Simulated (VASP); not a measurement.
# BN: what each functional gives, and what it costs

Wanted: bands and gap of BN from one functional after another. The levels: LDA, PBEsol, PBE, r2SCAN, TB-mBJ, SCAN, HSE06, B3LYP, r2SCAN-EpsX, r2SCANh and PBE0. LASPH is on for some levels and off for others; the table marks which. The start is a cell from a database of measured crystal structures.

Calculated with VASP 6.6.1; LDA; plane waves and PAW (B, N), in the first sound run; inputs show where later runs differ.

## 1. The starting structure

It takes space group P6_3/mmc (No. 194, hexagonal). The conventional cell has a = 2.504 Å, b = 2.504 Å, c = 6.661 Å, α = 90.00°, β = 90.00°, γ = 120.00°. B has 3 N at 1.45 Å nearest. Nearest to N lie 3 B at 1.45 Å. Farther neighbours and most contacts between anions are not listed.

## 2. Bands with LDA

The mesh alone shows little of the dispersion and can miss band extrema, so KPOINTS_OPT adds a path through the symmetry points after the self-consistent cycle. LDA, the lowest rung, knows the local density alone.

Contents of INCAR:

```
SYSTEM = BN
PREC = Accurate
ENCUT = 520
EDIFF = 1E-06
NELM = 100
ISMEAR = 0
SIGMA = 0.02
LREAL = .FALSE.
ALGO = Normal
GGA = CA
NBANDS = 22
LORBIT = 11
LWAVE = .FALSE.
LCHARG = .FALSE.
KPAR = 8
```

Contents of POSCAR:

```
BN
1.0
    2.5039900000      0.0000000000      0.0000000000
   -1.2519950000      2.1685189508      0.0000000000
    0.0000000000      0.0000000000      6.6612000000
B N
2 2
Direct
    0.3333333333      0.6666666667      0.2500000000
    0.6666666667      0.3333333333      0.7500000000
    0.3333333333      0.6666666667      0.7500000000
    0.6666666667      0.3333333333      0.2500000000
```

Contents of KPOINTS:

```
Automatic mesh
0
Gamma
6 6 2
0 0 0
```

Contents of KPOINTS_OPT:

```
Line mode
16
Line-mode
Reciprocal
  0.00000000   0.00000000   0.00000000 GAMMA
  0.50000000   0.00000000   0.00000000 M

  0.50000000   0.00000000   0.00000000 M
  0.33333333   0.33333333   0.00000000 K

  0.33333333   0.33333333   0.00000000 K
  0.00000000   0.00000000   0.00000000 GAMMA

  0.00000000   0.00000000   0.00000000 GAMMA
  0.00000000   0.00000000   0.50000000 A

  0.00000000   0.00000000   0.50000000 A
  0.50000000   0.00000000   0.50000000 L

  0.50000000   0.00000000   0.50000000 L
  0.33333333   0.33333333   0.50000000 H

  0.33333333   0.33333333   0.50000000 H
  0.00000000   0.00000000   0.50000000 A

  0.50000000   0.00000000   0.50000000 L
  0.50000000   0.00000000   0.00000000 M

  0.33333333   0.33333333   0.00000000 K
  0.33333333   0.33333333   0.50000000 H
```

The projector-augmented-wave data sets are B and N (PBE family, release 64).

Started as:

```
$ mpirun -np 8 vasp_std
```

Numbers of over 12 decimals in the logs are rounded to 6 here.

Log:

```text
[banner, memory and clock lines left out]
running    8 mpi-ranks, on    1 nodes
 distrk:  each k-point on    1 cores,    8 groups
 distr:  one band on    1 cores,    1 groups

 POSCAR found type information on POSCAR B N
 POSCAR found :  2 types and       4 ions
|                                                                             |
|           W    W    AA    RRRRR   N    N  II  N    N   GGGG   !!!           |
|           W    W   A  A   R    R  NN   N  II  NN   N  G    G  !!!           |
|           W    W  A    A  R    R  N N  N  II  N N  N  G       !!!           |
|           W WW W  AAAAAA  RRRRR   N  N N  II  N  N N  G  GGG   !            |
|           WW  WW  A    A  R   R   N   NN  II  N   NN  G    G                |
|           W    W  A    A  R    R  N    N  II  N    N   GGGG   !!!           |
|                                                                             |
|     For optimal performance we recommend to set                             |
|       NCORE = 2 up to number-of-cores-per-socket                            |
|     NCORE specifies how many cores store one orbital (NPAR=cpu/NCORE).      |
|     This setting can greatly improve the performance of VASP for DFT.       |
|     The default, NCORE=1 might be grossly inefficient on modern             |
|     multi-core architectures or massively parallel machines. Do your        |
|     Unfortunately you need to use the default for GW and RPA                |
|     calculations (for HF NCORE is supported but not extensively tested      |
|     yet).                                                                   |
|                                                                             |

|                                                                             |
|               ----> ADVICE to this user running VASP <----                  |
|                                                                             |
|     You enforced a specific xc type in the INCAR file but a different       |
|     [... a line on the potential file left out ...]
|     I HOPE YOU KNOW WHAT YOU ARE DOING!                                     |
|                                                                             |

 LDA part: xc-table for (Slater(with rela. corr.)+CA(PZ))
 , standard interpolation
 POSCAR, INCAR and KPOINTS ok, starting setup
 FFT: planning ... GRIDC
 FFT: planning ... GRID_SOFT
 FFT: planning ... GRID
 WAVECAR not read
 entering main loop
       N       E                     dE             d eps       ncg     rms          rms(c)
DAV:   1     0.393874698282E+02    0.39387E+02   -0.75790E+03   616   0.674E+02
DAV:   2    -0.394681528823E+02   -0.78856E+02   -0.73418E+02   796   0.183E+02
DAV:   3    -0.419984491062E+02   -0.25303E+01   -0.25118E+01   776   0.291E+01
DAV:   4    -0.420097589227E+02   -0.11310E-01   -0.11309E-01   706   0.216E+00
DAV:   5    -0.420098173309E+02   -0.58408E-04   -0.58408E-04   760   0.136E-01    0.111E+01
DAV:   6    -0.387780709426E+02    0.32317E+01   -0.25086E+00   698   0.125E+01    0.496E+00
DAV:   7    -0.384411308670E+02    0.33694E+00   -0.45599E-01   718   0.427E+00    0.310E+00
DAV:   8    -0.383372175408E+02    0.10391E+00   -0.16130E-01   708   0.231E+00    0.410E-01
DAV:   9    -0.383343305419E+02    0.28870E-02   -0.67967E-03   678   0.610E-01    0.209E-01
DAV:  10    -0.383342809450E+02    0.49597E-04   -0.70317E-04   704   0.164E-01    0.268E-02
DAV:  11    -0.383342728125E+02    0.81325E-05   -0.23045E-05   728   0.322E-02    0.148E-02
DAV:  12    -0.383342756921E+02   -0.28796E-05   -0.37495E-06   694   0.111E-02    0.175E-03
DAV:  13    -0.383342757164E+02   -0.24306E-07   -0.51092E-08   368   0.188E-03
   1 F= -.38334276E+02 E0= -.38334276E+02  d E =-.158759E-27
 Start KPOINTS_OPT (optional k-point list driver)
k-point batch [1-14\144]
       N       E                     dE             ncg
DAV:   1     0.898151295372E+02   -0.42621E+04      616
DAV:   2    -0.104186963027E+04   -0.11317E+04      806
DAV:   3    -0.108094268169E+04   -0.39073E+02      762
DAV:   4    -0.108106922406E+04   -0.12654E+00      676
DAV:   5    -0.108106962989E+04   -0.40583E-03      778
DAV:   6    -0.108106963227E+04   -0.23790E-05      678
DAV:   7    -0.108106963228E+04   -0.16786E-07      634
[...]
k-point batch [141-144\144]
       N       E                     dE             ncg
DAV:   1     0.859526003072E+04   -0.35416E+04      176
DAV:   2     0.833055714258E+04   -0.26470E+03      214
DAV:   3     0.832264781831E+04   -0.79093E+01      224
DAV:   4     0.832261866529E+04   -0.29153E-01      188
DAV:   5     0.832261854970E+04   -0.11559E-03      208
DAV:   6     0.832261854904E+04   -0.65818E-06      204
```

Wall time 11 s (8 MPI ranks of AMD EPYC 7R43, shared host); peak memory 0.93 GiB.

The logs omit lines about the potential files and the build; timing stands in the text.

From OUTCAR (step 2):

```text
ion  position               nearest neighbor table
   1  0.333  0.667  0.250-   4 1.45   4 1.45   4 1.45
   2  0.667  0.333  0.750-   3 1.45   3 1.45   3 1.45
   3  0.333  0.667  0.750-   2 1.45   2 1.45   2 1.45
   4  0.667  0.333  0.250-   1 1.45   1 1.45   1 1.45

  LATTYP: Found a hexagonal cell.
 ALAT       =     2.5039900000
 C/A-ratio  =     2.6602342661

 Subroutine GETGRP returns: Found 24 space group operations
 (whereof 12 operations were pure point group operations)

The static configuration has the point symmetry D_3d.
 The point group associated with its full space group is D_6h.

 Found     14 irreducible k-points:

   k-points           NKPTS =     14   k-points in BZ     NKDIM =     14   number of bands    NBANDS=     22

   dimension x,y,z NGX =    20 NGY =   20 NGZ =   50
   dimension x,y,z NGXF=    40 NGYF=   40 NGZF=  100

   ENCUT  =  520.0 eV  38.22 Ry    6.18 a.u.   4.66  4.66 12.39*2*pi/ulx,y,z

   NELECT =      16.0000    total number of electrons

 k-points in reciprocal lattice and weights: Automatic mesh
   0.00000000  0.00000000  0.00000000       0.014
   0.16666667  0.00000000  0.00000000       0.083
   0.33333333  0.00000000  0.00000000       0.083
   0.50000000  0.00000000  0.00000000       0.042
   0.16666667  0.16666667  0.00000000       0.083
   0.33333333  0.16666667  0.00000000       0.167
   0.33333333  0.33333333  0.00000000       0.028
   0.00000000  0.00000000  0.50000000       0.014
   0.16666667  0.00000000  0.50000000       0.083
[...]
0.33333333  0.16666667  0.50000000       0.167
   0.33333333  0.33333333  0.50000000       0.028

 average (electrostatic) potential at core
       1 -29.0098       2 -29.0098       3 -64.8861       4 -64.8861

 E-fermi :   2.1224

 k-point     1 :       0.0000    0.0000    0.0000
  band No.  band energies     occupation
    ...
      4      -2.1600      2.00000
      5       0.6358      2.00000
      6       0.6358      2.00000
      7       0.6724      2.00000
      8       0.6724      2.00000
      9       6.8883      0.00000
     10      11.9593      0.00000
     11      13.4244      0.00000
     12      13.4244      0.00000
     13      13.5489      0.00000
    ...

 k-point     2 :       0.1667    0.0000    0.0000
  band No.  band energies     occupation
    ...
      4      -1.4962      2.00000
      5      -1.3062      2.00000
      6      -1.2670      2.00000
      7      -0.2622      2.00000
      8      -0.2132      2.00000
      9       7.7769      0.00000
     10      11.5357      0.00000
     11      12.9018      0.00000
     12      12.9766      0.00000
     13      13.3840      0.00000
    ...

 k-point     3 :       0.3333    0.0000    0.0000
  band No.  band energies     occupation
    ...
      4      -4.7874      2.00000
      5      -1.6277      2.00000
      6      -1.5666      2.00000
      7      -1.5115      2.00000
      8       0.2681      2.00000
      9       8.7071      0.00000
     10       9.5508      0.00000
     11       9.8729      0.00000
     12      12.2005      0.00000
     13      13.3232      0.00000
    ...

  Total       -1.1770950     -1.1770950     -0.1624448      0.0000000     -0.0000000      0.0000000
  in kB      -52.1403331    -52.1403331     -7.1956160      0.0000000     -0.0000000      0.0000000
  external PRESSURE =     -37.1587607 kB  Pullay stress =       0.0000000 kB

  energy-cutoff  :      520.00
  volume of cell :       36.17
      direct lattice vectors                 reciprocal lattice vectors
     2.503990000  0.000000000  0.000000000     0.399362617  0.230572115  0.000000000
    -1.251995000  2.168518951  0.000000000     0.000000000  0.461144229  0.000000000
     0.000000000  0.000000000  6.661200000     0.000000000  0.000000000  0.150123101

 POSITION                                       TOTAL-FORCE (eV/Angst)
 -----------------------------------------------------------------------------------
     -0.00000      1.44568      1.66530         0.000000     -0.000000      0.000000
      1.25200      0.72284      4.99590        -0.000000      0.000000      0.000000
     -0.00000      1.44568      4.99590         0.000000      0.000000      0.000000
      1.25200      0.72284      1.66530         0.000000     -0.000000      0.000000
 -----------------------------------------------------------------------------------
    total drift:                               -0.000000      0.000000      0.000000

  FREE ENERGIE OF THE ION-ELECTRON SYSTEM (eV)
  ---------------------------------------------------
  free  energy   TOTEN  =       -38.3342757164 eV

  energy  without entropy=      -38.3342757164  energy(sigma->0) =      -38.33427572

 total charge
# of ion       s       p       d       tot
------------------------------------------
    1        0.732   1.428   0.000   2.161
    2        0.732   1.428   0.000   2.161
    3        1.211   2.789   0.000   4.000
    4        1.211   2.789   0.000   4.000
--------------------------------------------------
tot          3.886   8.434   0.000  12.321

[... 3 further parts left out ...]
```

The PAW data sets were made with PBE, though LDA sets exist; this is a small mismatch. At this level the cell is under a tension of 3.7 GPa, so at these settings it is away from equilibrium.

This step gave:

- SCF cycles: 13
- electrons: 16
- bands: 22
- irreducible k-points: 14
- symmetry operations: 24
- free energy (TOTEN): -38.33 eV
- Fermi energy: 2.122 eV
- pressure: -3.716 GPa
- metallic: no
- least gap on mesh and path: 4.046 eV
- least direct gap on mesh and path: 4.505 eV
- valence top at k: 0.3111, 0.3111, 0
- conduction bottom at k: 0.5, 0, 0
- least direct gap at k: 0.3333, 0.3333, 0.5

The electronic bands at the labelled points (eV, zero at the valence-band top; v1 is the highest filled band, c1 the lowest empty one):

| point | v4 | v3 | v2 | v1 | c1 | c2 | c3 | c4 |
| --- | --- | --- | --- | --- | --- | --- | --- | --- |
| Γ | -1.38 | -1.38 | -1.34 | -1.34 | 4.88 | 9.95 | 11.41 | 11.41 |
| 0.53 of the way | -4.49 | -3.15 | -3.09 | -2.54 | 6.92 | 8.25 | 8.79 | 10.43 |
| M | -4.20 | -4.13 | -1.51 | -0.48 | 4.05 | 5.48 | 9.44 | 9.92 |
| 0.53 of the way | -5.66 | -5.59 | -1.01 | -0.18 | 4.33 | 5.28 | 11.21 | 12.04 |
| K | -7.08 | -7.08 | -0.13 | -0.13 | 4.69 | 4.69 | 10.34 | 12.95 |
| 0.47 of the way | -4.23 | -4.18 | -3.90 | -2.04 | 7.69 | 7.84 | 7.91 | 12.20 |
| Γ | -1.38 | -1.38 | -1.34 | -1.34 | 4.88 | 9.95 | 11.41 | 11.41 |
| 0.47 of the way | -1.37 | -1.37 | -1.34 | -1.34 | 5.50 | 9.18 | 11.43 | 11.43 |
| A | -1.36 | -1.36 | -1.36 | -1.36 | 7.28 | 7.28 | 11.47 | 11.47 |
| 0.47 of the way | -3.98 | -3.98 | -2.84 | -2.84 | 7.97 | 7.97 | 10.35 | 10.35 |
| L | -4.16 | -4.16 | -0.97 | -0.97 | 4.53 | 4.53 | 9.88 | 9.88 |
| 0.47 of the way | -5.34 | -5.34 | -0.64 | -0.64 | 4.59 | 4.59 | 11.60 | 11.60 |
| H | -7.09 | -7.09 | -0.04 | -0.04 | 4.46 | 4.46 | 11.56 | 11.56 |
| 0.47 of the way | -4.21 | -4.21 | -3.04 | -3.04 | 7.51 | 7.51 | 10.65 | 10.65 |
| A | -1.36 | -1.36 | -1.36 | -1.36 | 7.28 | 7.28 | 11.47 | 11.47 |
| jump to L | -4.16 | -4.16 | -0.97 | -0.97 | 4.53 | 4.53 | 9.88 | 9.88 |
| 0.47 of the way | -4.19 | -4.14 | -1.33 | -0.63 | 4.15 | 5.10 | 9.65 | 9.93 |
| M | -4.20 | -4.13 | -1.51 | -0.48 | 4.05 | 5.48 | 9.44 | 9.92 |
| jump to K | -7.08 | -7.08 | -0.13 | -0.13 | 4.69 | 4.69 | 10.34 | 12.95 |
| 0.47 of the way | -7.08 | -7.08 | -0.09 | -0.09 | 4.59 | 4.59 | 10.62 | 12.88 |
| H | -7.09 | -7.09 | -0.04 | -0.04 | 4.46 | 4.46 | 11.56 | 11.56 |

Of the projections kept (B, N), the largest for each band there; the rest of the weight can lie on other orbitals:

| point | v4 | v3 | v2 | v1 | c1 | c2 | c3 | c4 |
| --- | --- | --- | --- | --- | --- | --- | --- | --- |
| Γ | N 0.70 | N 0.70 | N 0.70 | N 0.70 | N 1.00 | N 0.97 | B 0.82 | B 0.82 |
| M | N 0.59 | N 0.59 | N 0.82 | N 0.93 | B 0.99 | B 0.71 | B 0.52 | B 0.71 |
| K | B 0.52 | B 0.52 | N 0.99 | N 0.99 | B 0.94 | B 0.94 | - | N 0.80 |
| Γ | N 0.70 | N 0.70 | N 0.70 | N 0.70 | N 1.00 | N 0.97 | B 0.82 | B 0.82 |
| A | N 0.70 | N 0.70 | N 0.70 | N 0.70 | N 0.97 | N 0.97 | B 0.81 | B 0.81 |
| L | N 0.59 | N 0.59 | N 0.87 | N 0.87 | B 0.85 | B 0.85 | B 0.66 | B 0.66 |

The electronic bands as a text plot (rows in eV, shown from -8.0 to 9.8 only):

```
    9.5 | +++   +++         +++  +       +                  ++
    8.7 |    +            + +     +
    8.0 |    +++           +          +++             +++
    7.2 |    +++          +        +++               +   ++
    6.5 |                   +            +          +
    5.8 |  ++  +++++    ++   +    +       +
    5.0 |++         +++++     ++++         +      ++        +++
    4.3 |       ++++++++                    ++++++         +++ ++
    3.5 |
    2.8 |
    2.0 |
    1.3 |
    0.5 |
   -0.2 |        ********                      ****          ****
   -0.9 |       *   **   *                 ****    *       **
   -1.7 |***   *****    ****  ********    *         *    **  *
   -2.4 | *****              **      **  *           *  **
   -3.2 |   ****          * **        ***             ***
   -3.9 |**** *****        * ****      ******         **   ***
   -4.7 |    *    **      * *    **   **     *       * **
   -5.4 |   **      *    *   *     ***  *     *     * *  **
   -6.1 |***  *      *  ****  *****            *   * *
   -6.9 |             **                 *      *** *         ***
   -7.6 |      *      ****                       * *          ***
         Γ       M    K         Γ  A        L    H        A|LM|KH
```

The gap is 4.05 eV, indirect.

(Part 1 of 8 ends here.)

[Lines on the potential files, build, host, timing and source positions are cut from VASP's logs without a mark.]

[Logs are printed without paths, hosts, clocks, repeated set-up lines and the standing remarks that a program may print on its own settings, such as how far it seeks lower states.]

[Hosts, paths, dates, database ids (printed as entryN), source tags and the programs' standing remarks are cut or masked in the printed files.]

[A measured line is paired with the nearest computed mode of its activity, which favours agreement.]

[In band tables of VASP the shares of atoms and orbitals are scaled to a sum of 1 inside the atoms' spheres.]
